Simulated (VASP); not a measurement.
# Nb (Im-3m) in VASP: elastic constants with PBEsol

Aim: the elastic constants of Nb with PBEsol.

Everything below comes from runs of VASP 6.6.1. Logs are shortened: lines on timing, memory, paths and dates and some standing lists are left out, and cuts for length are marked.

**1. The crystal as given**

Symmetry: Im-3m, No. 229, cubic system. The conventional cell has a = 3.142 Å, b = 3.142 Å, c = 3.142 Å, α = 90.00°, β = 90.00°, γ = 90.00°. Around Nb (site symmetry m-3m) lie 8 Nb at 2.72 Å.

**2. Elastic constants, PBEsol**

INCAR

```
PREC = Accurate
ENCUT = 600
EDIFF = 1E-8
ISMEAR = 0
SIGMA = 0.1
LREAL = F
LASPH = T
NELM = 80
ALGO = Normal
ISIF = 3
LWAVE = F
LCHARG = T
GGA = PS
NBANDS = 12
IBRION = 6
NFREE = 2
POTIM = 0.015
NSW = 1
```

KPOINTS

```
regular mesh
0
Gamma
  2 2 2
```

POSCAR

```
Nb
1.0
   -1.5708256464      1.5708256464      1.5708256464
    1.5708256464     -1.5708256464      1.5708256464
    1.5708256464      1.5708256464     -1.5708256464
Nb
1
Direct
    0.0000000000      0.0000000000      0.0000000000
```

Potentials or basis: VASP PAW PBE potentials, release 64 (Nb_sv).

Launch:

```console
cat potpaw_PBE.64/Nb_sv/POTCAR > POTCAR
mpirun -np 1 vasp_std > vasp.out
```

OUTCAR:

```text
PREC = Accurate
   ENCUT = 600
   EDIFF = 1E-8
   ISMEAR = 0
   LREAL = F
   LASPH = T
   NELM = 80
   ISIF = 3
   GGA = PS
   IBRION = 6
   NFREE = 2
   POTIM = 0.015
   NSW = 1

 ion  position               nearest neighbor table
   1  0.000  0.000  0.000-

  LATTYP: Found a body centered cubic cell.
 ALAT       =     3.1416512928

  Lattice vectors:

 A1 = (  -1.5708256464,   1.5708256464,   1.5708256464)
 A2 = (   1.5708256464,  -1.5708256464,   1.5708256464)
 A3 = (   1.5708256464,   1.5708256464,  -1.5708256464)

Analysis of symmetry for initial positions (statically):
=====================================================================
 Subroutine PRICEL returns:
 Original cell was already a primitive cell.

 Routine SETGRP: Setting up the symmetry group for a
 body centered cubic supercell.

 Subroutine GETGRP returns: Found 48 space group operations
 (whereof 48 operations were pure point group operations)
 out of a pool of 48 trial point group operations.

The static configuration has the point symmetry O_h .

Analysis of symmetry for dynamics (positions and initial velocities):
=====================================================================
 Subroutine PRICEL returns:
 Original cell was already a primitive cell.

 Routine SETGRP: Setting up the symmetry group for a
 body centered cubic supercell.

 Subroutine GETGRP returns: Found 48 space group operations
 (whereof 48 operations were pure point group operations)
 out of a pool of 48 trial point group operations.

The dynamic configuration has the point symmetry O_h .

 Subroutine INISYM returns: Found 48 space group operations
 (whereof 48 operations are pure point group operations),
 and found     1 'primitive' translations

----------------------------------------------------------------------------------------

                                     Primitive cell

  volume of cell :      15.5040

  direct lattice vectors                    reciprocal lattice vectors
    -1.570825646  1.570825646  1.570825646     0.000000000  0.318303945  0.318303945
     1.570825646 -1.570825646  1.570825646     0.318303945  0.000000000  0.318303945
     1.570825646  1.570825646 -1.570825646     0.318303945  0.318303945  0.000000000

  length of vectors
     2.720749829  2.720749829  2.720749829     0.450149756  0.450149756  0.450149756

  position of ions in fractional coordinates (direct lattice)
     0.000000000  0.000000000  0.000000000

  ion indices of the primitive-cell ions
   primitive index   ion index
                 1           1

----------------------------------------------------------------------------------------

 KPOINTS: regular mesh

Automatic generation of k-mesh.
 Grid dimensions read from file:
 generate k-points for:    2    2    2

 Generating k-lattice:

  Cartesian coordinates                     Fractional coordinates (reciprocal lattice)
     0.000000000  0.159151972  0.159151972     0.500000000  0.000000000  0.000000000
     0.159151972  0.000000000  0.159151972     0.000000000  0.500000000  0.000000000
     0.159151972  0.159151972  0.000000000     0.000000000  0.000000000  0.500000000

  Length of vectors
     0.225074878  0.225074878  0.225074878

  Shift w.r.t. Gamma in fractional coordinates (k-lattice)
     0.000000000  0.000000000  0.000000000

[... 48 lines left out ...]
     AMIX_MAG =   1.60;   BMIX_MAG =  1.00
  volume/ion in A,a.u.               =      15.50       104.63
  Fermi-wavevector in a.u.,A,eV,Ry     =   1.543742  2.917249 32.424567  2.383138
  Thomas-Fermi vector in A             =   2.649361
   LORBIT       =      0    0 simple, 1 ext, 2 COOP (PROOUT), +10 PAW based schemes
   GGA     = PS    functional components
   LHFCALC =     F    Hartree Fock is set to
   AEXX    =    0.0000 exact exchange contribution
   IVDW    =     0    specifies the selected vdW correction
   LEPSILON=     F    determine dielectric tensor
   LRPA    =     F    only Hartree local field effects (RPA)
 finite differences with symmetry
 non-spin polarized calculation
 Gauss-broadening in eV      SIGMA  =   0.10
  energy-cutoff  :      600.00
  volume of cell :       15.50
 maximum number of plane-waves:       531
 NGX is ok and might be reduce to    24
   NGX = 11   NGY = 11   NGZ = 11

--------------------------------------- Ionic step        1  -------------------------------------------

 number of electron      13.0000001 magnetization

 Free energy of the ion-electron system (eV)
  ---------------------------------------------------
  ext. energy  EPLUGINS =         0.00000000
  ---------------------------------------------------
  free energy    TOTEN  =       -12.21984424 eV

  energy without entropy =      -12.18127866  energy(sigma->0) =      -12.20056145

------------------------ aborting loop because EDIFF is reached ----------------------------------------

  FORCE on cell =-STRESS in cart. coord.  units (eV):
  Direction    XX          YY          ZZ          XY          YZ          ZX
  --------------------------------------------------------------------------------------
  -------------------------------------------------------------------------------------
  Total       -0.0317135     -0.0317135     -0.0317135     -0.0000000     -0.0000000     -0.0000000
  in kB       -3.2772627     -3.2772627     -3.2772627     -0.0000000     -0.0000000     -0.0000000
  external PRESSURE =      -3.2772627 kB  Pullay stress =       0.0000000 kB
[... 86 lines left out ...]
  FREE ENERGIE OF THE ION-ELECTRON SYSTEM (eV)
  ---------------------------------------------------
  free  energy   TOTEN  =       -12.2237284875 eV

  energy  without entropy=      -12.1934076401  energy(sigma->0) =      -12.20856806

[... ionic steps 4 to 12 ...]

--------------------------------------- Ionic step       13  -------------------------------------------

 number of electron      13.0000001 magnetization

------------------------ aborting loop because EDIFF is reached ----------------------------------------
[... 65 lines left out ...]
--------------------------------------- Ionic step       15  -------------------------------------------

 number of electron      13.0000000 magnetization

 Free energy of the ion-electron system (eV)
  ---------------------------------------------------
  ext. energy  EPLUGINS =         0.00000000
  ---------------------------------------------------
  free energy    TOTEN  =       -12.21984396 eV

  energy without entropy =      -12.18127838  energy(sigma->0) =      -12.20056117

 E-fermi :  16.4025     XC(G=0): -13.4068

 val. band max:       13.6531365783   @ k =   0.0000   0.0000   0.0000
 cond. band min:      16.4329149290   @ k =   0.5000   0.0000   0.0000
 fundamental gap:      2.7797783507
 Fermi energy:        16.4024579096

 k-point     1 :       0.0000    0.0000    0.0000
  band No.  band energies     occupation
      1     -40.8420      2.00000
      2     -15.7301      2.00000
      3     -15.7301      2.00000
      4     -15.7301      2.00000
      5       7.1065      2.00000
      6      13.6531      2.00000
      7      13.6531      2.00000
      8      13.6531      2.00000
      9      17.0026      0.00000
     10      17.0026      0.00000
     11      27.8798      0.00000
     12      27.8798      0.00000
[... 56 lines left out ...]
  FREE ENERGIE OF THE ION-ELECTRON SYSTEM (eV)
  ---------------------------------------------------
  free  energy   TOTEN  =       -12.2198439556 eV

  energy  without entropy=      -12.1812783757  energy(sigma->0) =      -12.20056117

 INTERNAL STRAIN TENSORS FROM STRAINED CELLS
 ============================================

 INTERNAL STRAIN TENSOR FOR ION    1 for displacements in x,y,z  (eV/Angst):
          X           Y           Z          XY          YZ          ZX
  --------------------------------------------------------------------------------
  x     0.00000    -0.00000     0.00000    -0.00000    -0.00000     0.00000
  y     0.00000     0.00000    -0.00000    -0.00000     0.00000     0.00000
  z     0.00000    -0.00000    -0.00000     0.00000    -0.00000     0.00000

 INTERNAL STRAIN TENSORS FROM DISPLACED ATOMS
 ============================================

 INTERNAL STRAIN TENSOR FOR ION    1 for displacements in x,y,z  (eV/Angst):
          X           Y           Z          XY          YZ          ZX
  --------------------------------------------------------------------------------
  x     0.00000     0.00000     0.00000     0.00000     0.00000     0.00000
  y     0.00000     0.00000     0.00000     0.00000     0.00000     0.00000
  z     0.00000     0.00000     0.00000     0.00000     0.00000     0.00000

 Eigenvectors and eigenvalues of the dynamical matrix
 ----------------------------------------------------

   1 f  =    0.000000 THz     0.000000 2PiTHz    0.000000 cm-1     0.000000 meV
             X         Y         Z           dx          dy          dz
      0.000000  0.000000  0.000000     0.707107   -0.707107    0.000000

   2 f  =    0.000000 THz     0.000000 2PiTHz    0.000000 cm-1     0.000000 meV
             X         Y         Z           dx          dy          dz
      0.000000  0.000000  0.000000    -0.707107   -0.707107    0.000000

   3 f  =    0.000000 THz     0.000000 2PiTHz    0.000000 cm-1     0.000000 meV
             X         Y         Z           dx          dy          dz
      0.000000  0.000000  0.000000     0.000000    0.000000    1.000000

--------------------------------------------------------------------------------------------------------

 ELASTIC MODULI CONTR FROM IONIC RELAXATION (kBar)
 Direction    XX          YY          ZZ          XY          YZ          ZX
 --------------------------------------------------------------------------------
 XX           0.0000      0.0000      0.0000      0.0000      0.0000      0.0000
 YY           0.0000      0.0000      0.0000      0.0000      0.0000      0.0000
 ZZ           0.0000      0.0000      0.0000      0.0000      0.0000      0.0000
 XY           0.0000      0.0000      0.0000      0.0000      0.0000      0.0000
 YZ           0.0000      0.0000      0.0000      0.0000      0.0000      0.0000
 ZX           0.0000      0.0000      0.0000      0.0000      0.0000      0.0000
 --------------------------------------------------------------------------------

 TOTAL ELASTIC MODULI (kBar)
 Direction    XX          YY          ZZ          XY          YZ          ZX
 --------------------------------------------------------------------------------
 XX       -1802.1349   4535.2773   4535.2773      0.0000     -0.0000      0.0000
 YY        4535.2773  -1802.1349   4535.2773      0.0000      0.0000     -0.0000
 ZZ        4535.2773   4535.2773  -1802.1349     -0.0000     -0.0000      0.0000
 XY           0.0000      0.0000     -0.0000 -11567.4989      0.0000      0.0000
 YZ          -0.0000      0.0000     -0.0000      0.0000 -11567.4989      0.0000
 ZX           0.0000     -0.0000      0.0000      0.0000      0.0000 -11567.4989
 --------------------------------------------------------------------------------
```

Run time: 33 s. Hardware: 1 thread of AMD EPYC 7R13 (Zen 3), shared host; peak memory 0.11 GiB.

What came out:

```
Elastic constants C11, C12, C44 : -180, 454, -1157 GPa
Voigt bulk modulus              : 242 GPa
```

Elastic tensor in Voigt notation (GPa, in the Cartesian axes of the cell as first typed):
```
 -180   454   454     0     0     0
  454  -180   454     0     0     0
  454   454  -180     0     0     0
    0     0     0 -1157     0     0
    0     0     0     0 -1157     0
    0     0     0     0     0 -1157
```

Clamped-ion elastic tensor (GPa):
```
 -180   454   454     0     0     0
  454  -180   454     0     0     0
  454   454  -180     0     0     0
    0     0     0 -1157     0     0
    0     0     0     0 -1157     0
    0     0     0     0     0 -1157
```

Caveat: the k mesh is coarse (spacing up to 1.41 Å⁻¹), so the values aren't converged; the elastic tensor has a negative eigenvalue, so either the cell is unstable as it stands or the mesh is too thin; the PAW data sets were made with another functional, which shifts forces and pressure a little.
